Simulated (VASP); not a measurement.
# TbMg in VASP: notebook

TbMg is run at these levels: PBEsol; tasks: single point.

Program: VASP 6.6.1. These are calculated values, not measurements. Logs are shortened: lines on timing, memory, paths and dates and some standing lists are left out, and cuts for length are marked.

### Step 1. The cell of the first run

The structure is tetragonal, space group P4mm (No. 99). The conventional cell has a = 3.799 Å, b = 3.799 Å, c = 3.799 Å, α = 90.00°, β = 90.00°, γ = 90.00°. Tb (site symmetry 4mm) has 8 Mg at 3.24 to 3.34 Å and 6 Tb at 3.80 Å within 4.3 Å. Mg (site symmetry 4mm) has 8 Tb at 3.24 to 3.34 Å and 6 Mg at 3.80 Å within 4.3 Å.

### Step 2. Single point, PBEsol, collinear spin, ferromagnetic start (atom 1 (Tb) moved by [0.0, 0.0, 0.08] A)

File INCAR:

```
ALGO = Normal ; EDIFF = 1E-7
ENCUT = 520 ; GGA = PS
ISIF = 2 ; ISMEAR = -1
ISPIN = 2 ; LASPH = T
LCHARG = F ; LMAXMIX = 6
LORBIT = 11 ; LREAL = F
LWAVE = F ; MAGMOM = 6 0
NBANDS = 22 ; NELM = 150
PREC = Accurate ; SIGMA = 0.08
```

File KPOINTS:

```
k-points
0
Gamma
  9 9 9
```

File POSCAR:

```
TbMg
1.0
    3.7988658400      0.0000000000      0.0000000000
    0.0000000000      3.7988658400      0.0000000000
    0.0000000000      0.0000000000      3.7988658400
Tb Mg
1 1
Direct
    0.5000000000      0.5000000000      0.5210589169
    0.0000000000      0.0000000000      0.0000000000
```

Potentials or basis: VASP PAW PBE potentials, release 64 (Tb, Mg).

Command:

```bash
$ cat potpaw_PBE.64/Tb/POTCAR potpaw_PBE.64/Mg/POTCAR > POTCAR
$ mpirun -np 1 vasp_std > vasp.out
```

OUTCAR:

```text
EDIFF = 1E-7
   ENCUT = 520
   GGA = PS
   ISIF = 2
   ISMEAR = -1
   ISPIN = 2
   LASPH = T
   LORBIT = 11
   LREAL = F
   NELM = 150
   PREC = Accurate

 ion  position               nearest neighbor table
   1  0.500  0.500  0.521-   2 3.24   2 3.24   2 3.24   2 3.24   2 3.34   2 3.34   2 3.34   2 3.34

   2  0.000  0.000  0.000-   1 3.24   1 3.24   1 3.24   1 3.24   1 3.34   1 3.34   1 3.34   1 3.34

  LATTYP: Found a simple cubic cell.
 ALAT       =     3.7988658400

  Lattice vectors:

 A1 = (   3.7988658400,   0.0000000000,   0.0000000000)
 A2 = (   0.0000000000,   3.7988658400,   0.0000000000)
 A3 = (   0.0000000000,   0.0000000000,   3.7988658400)

Analysis of symmetry for initial positions (statically):
=====================================================================
 Subroutine PRICEL returns:
 Original cell was already a primitive cell.

 Routine SETGRP: Setting up the symmetry group for a
 simple cubic supercell.

 Subroutine GETGRP returns: Found  8 space group operations
 (whereof  8 operations were pure point group operations)
 out of a pool of 48 trial point group operations.

The static configuration has the point symmetry C_4v.

Analysis of symmetry for dynamics (positions and initial velocities):
=====================================================================
 Subroutine PRICEL returns:
 Original cell was already a primitive cell.

 Routine SETGRP: Setting up the symmetry group for a
 simple cubic supercell.

 Subroutine GETGRP returns: Found  8 space group operations
 (whereof  8 operations were pure point group operations)
 out of a pool of 48 trial point group operations.

The dynamic configuration has the point symmetry C_4v.

Analysis of structural, dynamic, and magnetic symmetry:
=====================================================================
 Subroutine PRICEL returns:
 Original cell was already a primitive cell.

 Routine SETGRP: Setting up the symmetry group for a
 simple cubic supercell.

 Subroutine GETGRP returns: Found  8 space group operations
 (whereof  8 operations were pure point group operations)
 out of a pool of 48 trial point group operations.

The overall configuration has the point symmetry C_4v.

 Subroutine INISYM returns: Found  8 space group operations
 (whereof  8 operations are pure point group operations),
 and found     1 'primitive' translations

----------------------------------------------------------------------------------------

                                     Primitive cell

  volume of cell :      54.8229

  direct lattice vectors                    reciprocal lattice vectors
     3.798865840  0.000000000  0.000000000     0.263236461  0.000000000  0.000000000
     0.000000000  3.798865840  0.000000000     0.000000000  0.263236461  0.000000000
     0.000000000  0.000000000  3.798865840     0.000000000  0.000000000  0.263236461

  length of vectors
     3.798865840  3.798865840  3.798865840     0.263236461  0.263236461  0.263236461

  position of ions in fractional coordinates (direct lattice)
     0.500000000  0.500000000  0.521058917
     0.000000000  0.000000000  0.000000000

  ion indices of the primitive-cell ions
   primitive index   ion index
                 1           1
                 2           2

----------------------------------------------------------------------------------------

 KPOINTS: k-points

Automatic generation of k-mesh.
 Grid dimensions read from file:
 generate k-points for:    9    9    9

 Generating k-lattice:

  Cartesian coordinates                     Fractional coordinates (reciprocal lattice)
     0.029248496  0.000000000  0.000000000     0.111111111  0.000000000  0.000000000
     0.000000000  0.029248496  0.000000000     0.000000000  0.111111111  0.000000000
     0.000000000  0.000000000  0.029248496     0.000000000  0.000000000  0.111111111

  Length of vectors
     0.029248496  0.029248496  0.029248496

  Shift w.r.t. Gamma in fractional coordinates (k-lattice)
     0.000000000  0.000000000  0.000000000

 Subroutine IBZKPT returns following result:
 ===========================================

 Found     75 irreducible k-points:

 Following reciprocal coordinates:
            Coordinates               Weight
  0.000000  0.000000  0.000000      1.000000
  0.111111  0.000000  0.000000      4.000000
  0.000000  0.000000  0.111111      2.000000
  0.222222  0.000000  0.000000      4.000000
  0.000000  0.000000  0.222222      2.000000
  0.333333  0.000000  0.000000      4.000000
[... 16 lines left out ...]
  0.333333  0.222222  0.000000      8.000000
  0.000000  0.333333  0.222222      8.000000
 [... further k-points ...]
   k-points           NKPTS =     75   k-points in BZ     NKDIM =     75   number of bands    NBANDS=     22
   number of dos      NEDOS =    301   number of ions     NIONS =      2
   total plane-waves  NPLWV =  21952
   dimension x,y,z NGX =    28 NGY =   28 NGZ =   28
   dimension x,y,z NGXF=    56 NGYF=   56 NGZF=   56
   ions per type =               1   1
   NGX,Y,Z   is equivalent  to a cutoff of  12.25, 12.25, 12.25 a.u.
   NGXF,Y,Z  is equivalent  to a cutoff of  24.51, 24.51, 24.51 a.u.
 SYSTEM =  unknown system
   PREC   = accura    normal or accurate (medium, high low for compatibility)
   ISTART =      0    job   : 0-new  1-cont  2-samecut
   ICHARG =      2    charge: 1-file 2-atom 10-const
   ISPIN  =      2    spin polarized calculation?
   LNONCOLLINEAR =      F non collinear calculations
   LSORBIT =      F    spin-orbit coupling
   LASPH  =      T    aspherical Exc in radial PAW
   ENCUT  =  520.0 eV  38.22 Ry    6.18 a.u.   7.06  7.06  7.06*2*pi/ulx,y,z
   NELM   =    150;   NELMIN=  2; NELMDL= -5     # of ELM steps
   EDIFF  = 0.1E-06   stopping-criterion for ELM
   LREAL  =      F    real-space projection
   EDIFFG = 0.1E-05   stopping-criterion for IOM
   NSW    =      0    number of steps for IOM
   IBRION =     -1    ionic relax: 0-MD 1-quasi-New 2-CG
   NFREE  =      0    steps in history (QN), initial steepest desc. (CG)
   ISIF   =      2    stress and relaxation
   ISYM   =      2    0-nonsym 1-usesym 2-fastsym
   POTIM  = 0.5000    time-step for ionic-motion
   TEBEG  =    0.0;   TEEND  =   0.0 temperature during run
   PSTRESS=    0.0 pullay stress
   NELECT =      21.0000    total number of electrons
   NUPDOWN=      -1.0000    fix difference up-down
   EMIN   =  10.00;   EMAX   =-10.00  energy-range for DOS
   EFERMI =   0.00;   METHOD = LEGACY
   ISMEAR =    -1;   SIGMA  =   0.08  broadening in eV -4-tet -1-fermi 0-gaus
   EFERMI_NEDOS =   21; number of points for ismear=-14 and -15
   IALGO  =     38    algorithm
   IMIX   =      4    mixing-type and parameters
     AMIX     =   0.40;   BMIX     =  1.00
     AMIX_MAG =   1.60;   BMIX_MAG =  1.00
  volume/ion in A,a.u.               =      27.41       184.98
  Fermi-wavevector in a.u.,A,eV,Ry     =   1.188942  2.246774 19.232963  1.413583
  Thomas-Fermi vector in A             =   2.325060
   LORBIT       =     11    0 simple, 1 ext, 2 COOP (PROOUT), +10 PAW based schemes
   GGA     = PS    functional components
   LHFCALC =     F    Hartree Fock is set to
   AEXX    =    0.0000 exact exchange contribution
   IVDW    =     0    specifies the selected vdW correction
   LEPSILON=     F    determine dielectric tensor
   LRPA    =     F    only Hartree local field effects (RPA)
 spin polarized calculation
  energy-cutoff  :      520.00
  volume of cell :       54.82
 maximum number of plane-waves:      1498
   NGX = 15   NGY = 15   NGZ = 15

 number of electron      20.9999990 magnetization       6.1940416

 Free energy of the ion-electron system (eV)
  ---------------------------------------------------
  ext. energy  EPLUGINS =         0.00000000
  ---------------------------------------------------
  free energy    TOTEN  =       -11.78320491 eV

  energy without entropy =      -11.61414510  energy(sigma->0) =      -11.69867501

 E-fermi :   2.5825     XC(G=0):  -9.5377

 val. band max:        2.5809830480   @ k =   0.0000   0.1111   0.1111
 cond. band min:       2.5976484800   @ k =   0.0000   0.4444   0.4444
 fundamental gap:      0.0166654320
 Fermi energy:         2.5825048410

 spin component 1

 k-point     1 :       0.0000    0.0000    0.0000
  band No.  band energies     occupation
      1     -43.6193      1.00000
      2     -20.1459      1.00000
      3     -20.1459      1.00000
      4     -20.1459      1.00000
      5      -3.2508      1.00000
      6      -1.6486      1.00000
[... 14 lines left out ...]
     21      11.5229      0.00000
     22      12.0882      0.00000
[... 552 lines left out ...]
  band No.  band energies     occupation
      1     -43.6087      1.00000
      2     -20.3027      1.00000
      3     -20.2213      1.00000
      4     -20.1235      1.00000
      5      -1.6845      1.00000
      6      -1.6561      1.00000
[... 14 lines left out ...]
     21      11.2265      0.00000
     22      12.2859      0.00000

 [... further k-points ...]

 spin component 2

 k-point     1 :       0.0000    0.0000    0.0000
  band No.  band energies     occupation
      1     -41.0180      1.00000
      2     -18.2279      1.00000
      3     -18.2278      1.00000
      4     -18.2278      1.00000
      5      -2.9275      1.00000
      6       2.6012      0.44189
[... 14 lines left out ...]
     21      12.0411      0.00000
     22      12.5366      0.00000
[... 552 lines left out ...]
  band No.  band energies     occupation
      1     -41.0050      1.00000
      2     -18.4171      1.00000
      3     -18.3182      1.00000
      4     -18.1996      1.00000
      5      -0.9878      1.00000
      6       1.7700      0.99996
[... 14 lines left out ...]
     21      11.7338      0.00000
     22      12.7392      0.00000

 [... further k-points ...]

------------------------ aborting loop because EDIFF is reached ----------------------------------------

  FORCE on cell =-STRESS in cart. coord.  units (eV):
  Direction    XX          YY          ZZ          XY          YZ          ZX
  --------------------------------------------------------------------------------------
  -------------------------------------------------------------------------------------
  Total       -0.1963337     -0.1963337     -0.2283830      0.0000000      0.0000000      0.0000000
  in kB       -5.7377764     -5.7377764     -6.6744045      0.0000000      0.0000000      0.0000000
  external PRESSURE =      -6.0499857 kB  Pullay stress =       0.0000000 kB

 VOLUME and BASIS-vectors are now :
 -----------------------------------------------------------------------------
  energy-cutoff  :      520.00
  volume of cell :       54.82
      direct lattice vectors                 reciprocal lattice vectors
     3.798865840  0.000000000  0.000000000     0.263236461  0.000000000  0.000000000
     0.000000000  3.798865840  0.000000000     0.000000000  0.263236461  0.000000000
     0.000000000  0.000000000  3.798865840     0.000000000  0.000000000  0.263236461

 POSITION                                       TOTAL-FORCE (eV/Angst)
 -----------------------------------------------------------------------------------
      1.89943      1.89943      1.97943         0.000000     -0.000000     -0.269140
      0.00000      0.00000      0.00000        -0.000000      0.000000      0.269140
 -----------------------------------------------------------------------------------
    total drift:                                0.000000      0.000000      0.001948

  FREE ENERGIE OF THE ION-ELECTRON SYSTEM (eV)
  ---------------------------------------------------
  free  energy   TOTEN  =       -11.7832049138 eV

  energy  without entropy=      -11.6141451049  energy(sigma->0) =      -11.69867501

 total charge

# of ion       s       p       d       f       tot
--------------------------------------------------
    1        2.062   5.603   0.485   8.127  16.277
    2        0.237   0.133   0.011   0.000   0.381
--------------------------------------------------
tot          2.299   5.736   0.496   8.127  16.657

 magnetization (x)

# of ion       s       p       d       f       tot
--------------------------------------------------
    1        0.002  -0.041   0.138   5.674   5.773
    2       -0.007   0.007   0.002   0.000   0.002
--------------------------------------------------
tot         -0.005  -0.034   0.140   5.674   5.775
```

Run time: 9.9 min. Hardware: 1 thread of AMD EPYC 9R45 (Zen 5), shared host; peak memory 0.29 GiB.

Results:

```
Free energy                                           : -11.7832 eV
Pressure                                              : -0.6 GPa
Largest force                                         : 0.269 eV/Å
Net moment                                            : 6.19 μB per cell
Site moments                                          : Tb +5.77; Mg +0.00 μB
Valence electrons inside the program's atomic spheres : Tb 16.28; Mg 0.38
```

Forces on the atoms (eV/Å):
```
Tb   0.000  0.000 -0.269
Mg   0.000  0.000  0.269
```

Caveat: the cell differs from its parent crystal (atom 1 (Tb) moved by [0.0, 0.0, 0.08] A); the magnetic or orbital state may not be the lowest; the PAW data sets were made with another functional, which shifts forces and pressure a little; spin-orbit coupling is left out, which moves the levels of the heavy elements; semilocal functionals describe open f shells poorly, which spoils levels, moments and volumes.

### Step 3. Single point, PBEsol, collinear spin, ferromagnetic start (z stretched by +1 % at fixed volume)

File INCAR:

```
PREC = Accurate ; ENCUT = 520
EDIFF = 1E-6 ; ISMEAR = -1
SIGMA = 0.08 ; LREAL = False
LASPH = True ; NELM = 150
ALGO = Normal ; ISIF = 2
LWAVE = False ; LCHARG = False
ISPIN = 2 ; MAGMOM = 6 0
LORBIT = 11 ; LMAXMIX = 6
GGA = PS ; NBANDS = 22
```

File KPOINTS:

```
Automatic mesh
0
Gamma
  9 9 9
```

File POSCAR:

```
TbMg
1.0
    3.7800127914      0.0000000000      0.0000000000
    0.0000000000      3.7800127914      0.0000000000
    0.0000000000      0.0000000000      3.8368544984
Tb Mg
1 1
Direct
    0.5000000000      0.5000000000      0.5000000000
    0.0000000000      0.0000000000      0.0000000000
```

Potentials or basis: VASP PAW PBE potentials, release 64 (Tb, Mg).

Command:

```bash
$ cat potpaw_PBE.64/Tb/POTCAR potpaw_PBE.64/Mg/POTCAR > POTCAR
$ mpirun -np 1 vasp_std > vasp.out
```

OUTCAR:

```text
PREC = Accurate
   ENCUT = 520
   EDIFF = 1E-6
   ISMEAR = -1
   LREAL = False
   LASPH = True
   NELM = 150
   ISIF = 2
   ISPIN = 2
   LORBIT = 11
   GGA = PS

 ion  position               nearest neighbor table
   1  0.500  0.500  0.500-   2 3.29   2 3.29   2 3.29   2 3.29   2 3.29   2 3.29   2 3.29   2 3.29

   2  0.000  0.000  0.000-   1 3.29   1 3.29   1 3.29   1 3.29   1 3.29   1 3.29   1 3.29   1 3.29

  LATTYP: Found a simple tetragonal cell.
 ALAT       =     3.7800127914
 C/A-ratio  =     1.0150374377

  Lattice vectors:

 A1 = (   3.7800127914,   0.0000000000,   0.0000000000)
 A2 = (   0.0000000000,   3.7800127914,   0.0000000000)
 A3 = (   0.0000000000,   0.0000000000,   3.8368544984)

Analysis of symmetry for initial positions (statically):
=====================================================================
 Subroutine PRICEL returns:
[... 803 lines left out ...]
      5      -2.9405      1.00000
      6       2.6952      0.18184
[... 589 lines left out ...]
     21      11.1653      0.00000
     22      11.4779      0.00000

 [... further k-points ...]

------------------------ aborting loop because EDIFF is reached ----------------------------------------

  FORCE on cell =-STRESS in cart. coord.  units (eV):
  Direction    XX          YY          ZZ          XY          YZ          ZX
  --------------------------------------------------------------------------------------
  -------------------------------------------------------------------------------------
  Total       -0.2542655     -0.2542655     -0.2986039      0.0000000      0.0000000      0.0000000
  in kB       -7.4308113     -7.4308113     -8.7265810      0.0000000      0.0000000      0.0000000
  external PRESSURE =      -7.8627345 kB  Pullay stress =       0.0000000 kB

 VOLUME and BASIS-vectors are now :
 -----------------------------------------------------------------------------
  energy-cutoff  :      520.00
  volume of cell :       54.82
      direct lattice vectors                 reciprocal lattice vectors
     3.780012791  0.000000000  0.000000000     0.264549369  0.000000000  0.000000000
     0.000000000  3.780012791  0.000000000     0.000000000  0.264549369  0.000000000
     0.000000000  0.000000000  3.836854498     0.000000000  0.000000000  0.260630160

 POSITION                                       TOTAL-FORCE (eV/Angst)
 -----------------------------------------------------------------------------------
      1.89001      1.89001      1.91843         0.000000      0.000000      0.000000
      0.00000      0.00000      0.00000         0.000000      0.000000      0.000000
 -----------------------------------------------------------------------------------
    total drift:                                0.000000      0.000000      0.000000

  FREE ENERGIE OF THE ION-ELECTRON SYSTEM (eV)
  ---------------------------------------------------
  free  energy   TOTEN  =       -11.7436332554 eV

  energy  without entropy=      -11.4939321769  energy(sigma->0) =      -11.61878272

 total charge

# of ion       s       p       d       f       tot
--------------------------------------------------
    1        2.063   5.602   0.489   8.113  16.268
    2        0.236   0.134   0.010   0.000   0.381
--------------------------------------------------
tot          2.299   5.737   0.500   8.113  16.649

 magnetization (x)

# of ion       s       p       d       f       tot
--------------------------------------------------
    1        0.002  -0.043   0.132   5.691   5.782
    2       -0.008   0.005   0.002   0.000  -0.002
--------------------------------------------------
tot         -0.006  -0.038   0.134   5.691   5.781
```

OSZICAR:

```text
N       E                     dE             d eps       ncg     rms          rms(c)
DAV:   1     0.126246729786E+03    0.12625E+03   -0.75868E+03  9304   0.409E+03
DAV:   2     0.103153889236E+02   -0.11593E+03   -0.10583E+03  8978   0.384E+02
[... 48 lines left out ...]
DAV:  51    -0.117436723612E+02    0.15747E-03   -0.15215E-04  9762   0.287E-01    0.201E-01
DAV:  52    -0.117436620268E+02    0.10334E-04   -0.58741E-05  9996   0.141E-01    0.119E-01
DAV:  53    -0.117436604685E+02    0.15583E-05   -0.48862E-06  8730   0.390E-02    0.907E-02
DAV:  54    -0.117436344516E+02    0.26017E-04   -0.13630E-05  7976   0.713E-02    0.783E-02
DAV:  55    -0.117436334351E+02    0.10165E-05   -0.19052E-06  5232   0.220E-02    0.692E-02
DAV:  56    -0.117436332554E+02    0.17968E-06   -0.17683E-06  4460   0.426E-02
   1 F= -.11743633E+02 E0= -.11618783E+02  d E =-.249701E+00  mag=     6.1677
```

Run time: 5.9 min. Hardware: 1 thread of AMD EPYC 9R45 (Zen 5), shared host; peak memory 0.28 GiB.

Results:

- Free energy: -11.7436 eV
- Pressure: -0.8 GPa
- Net moment: 6.17 μB per cell
- Site moments: Tb +5.78; Mg -0.00 μB
- Valence electrons inside the program's atomic spheres: Tb 16.27; Mg 0.38

Stress tensor (GPa, compression positive):
```
-0.74  0.00  0.00
 0.00 -0.74  0.00
 0.00  0.00 -0.87
```

Levels at points of the mesh, in eV from the Fermi level:
Spin up:
| k point | band 10 | band 11 | band 12 | band 13 | band 14 | band 15 | band 16 | band 17 | band 18 | band 19 |
| --- | --- | --- | --- | --- | --- | --- | --- | --- | --- | --- |
| (0.00, 0.00, 0.00) | -4.19 | -4.19 | -4.05 | -0.48 | -0.47 | 3.71 | 3.71 | 3.81 | 4.62 | 4.91 |
Spin down:
```csv
k point,band 4,band 5,band 6,band 7,band 8,band 9
"(0.00, 0.00, 0.00)",-20.85,-5.52,0.12,0.13,0.13,0.14
```

Caveat: the magnetic or orbital state may not be the lowest; the PAW data sets were made with another functional, which shifts forces and pressure a little; spin-orbit coupling is left out, which moves the levels of the heavy elements; semilocal functionals describe open f shells poorly, which spoils levels, moments and volumes. The state reached can hang on the start; a lower one may exist.
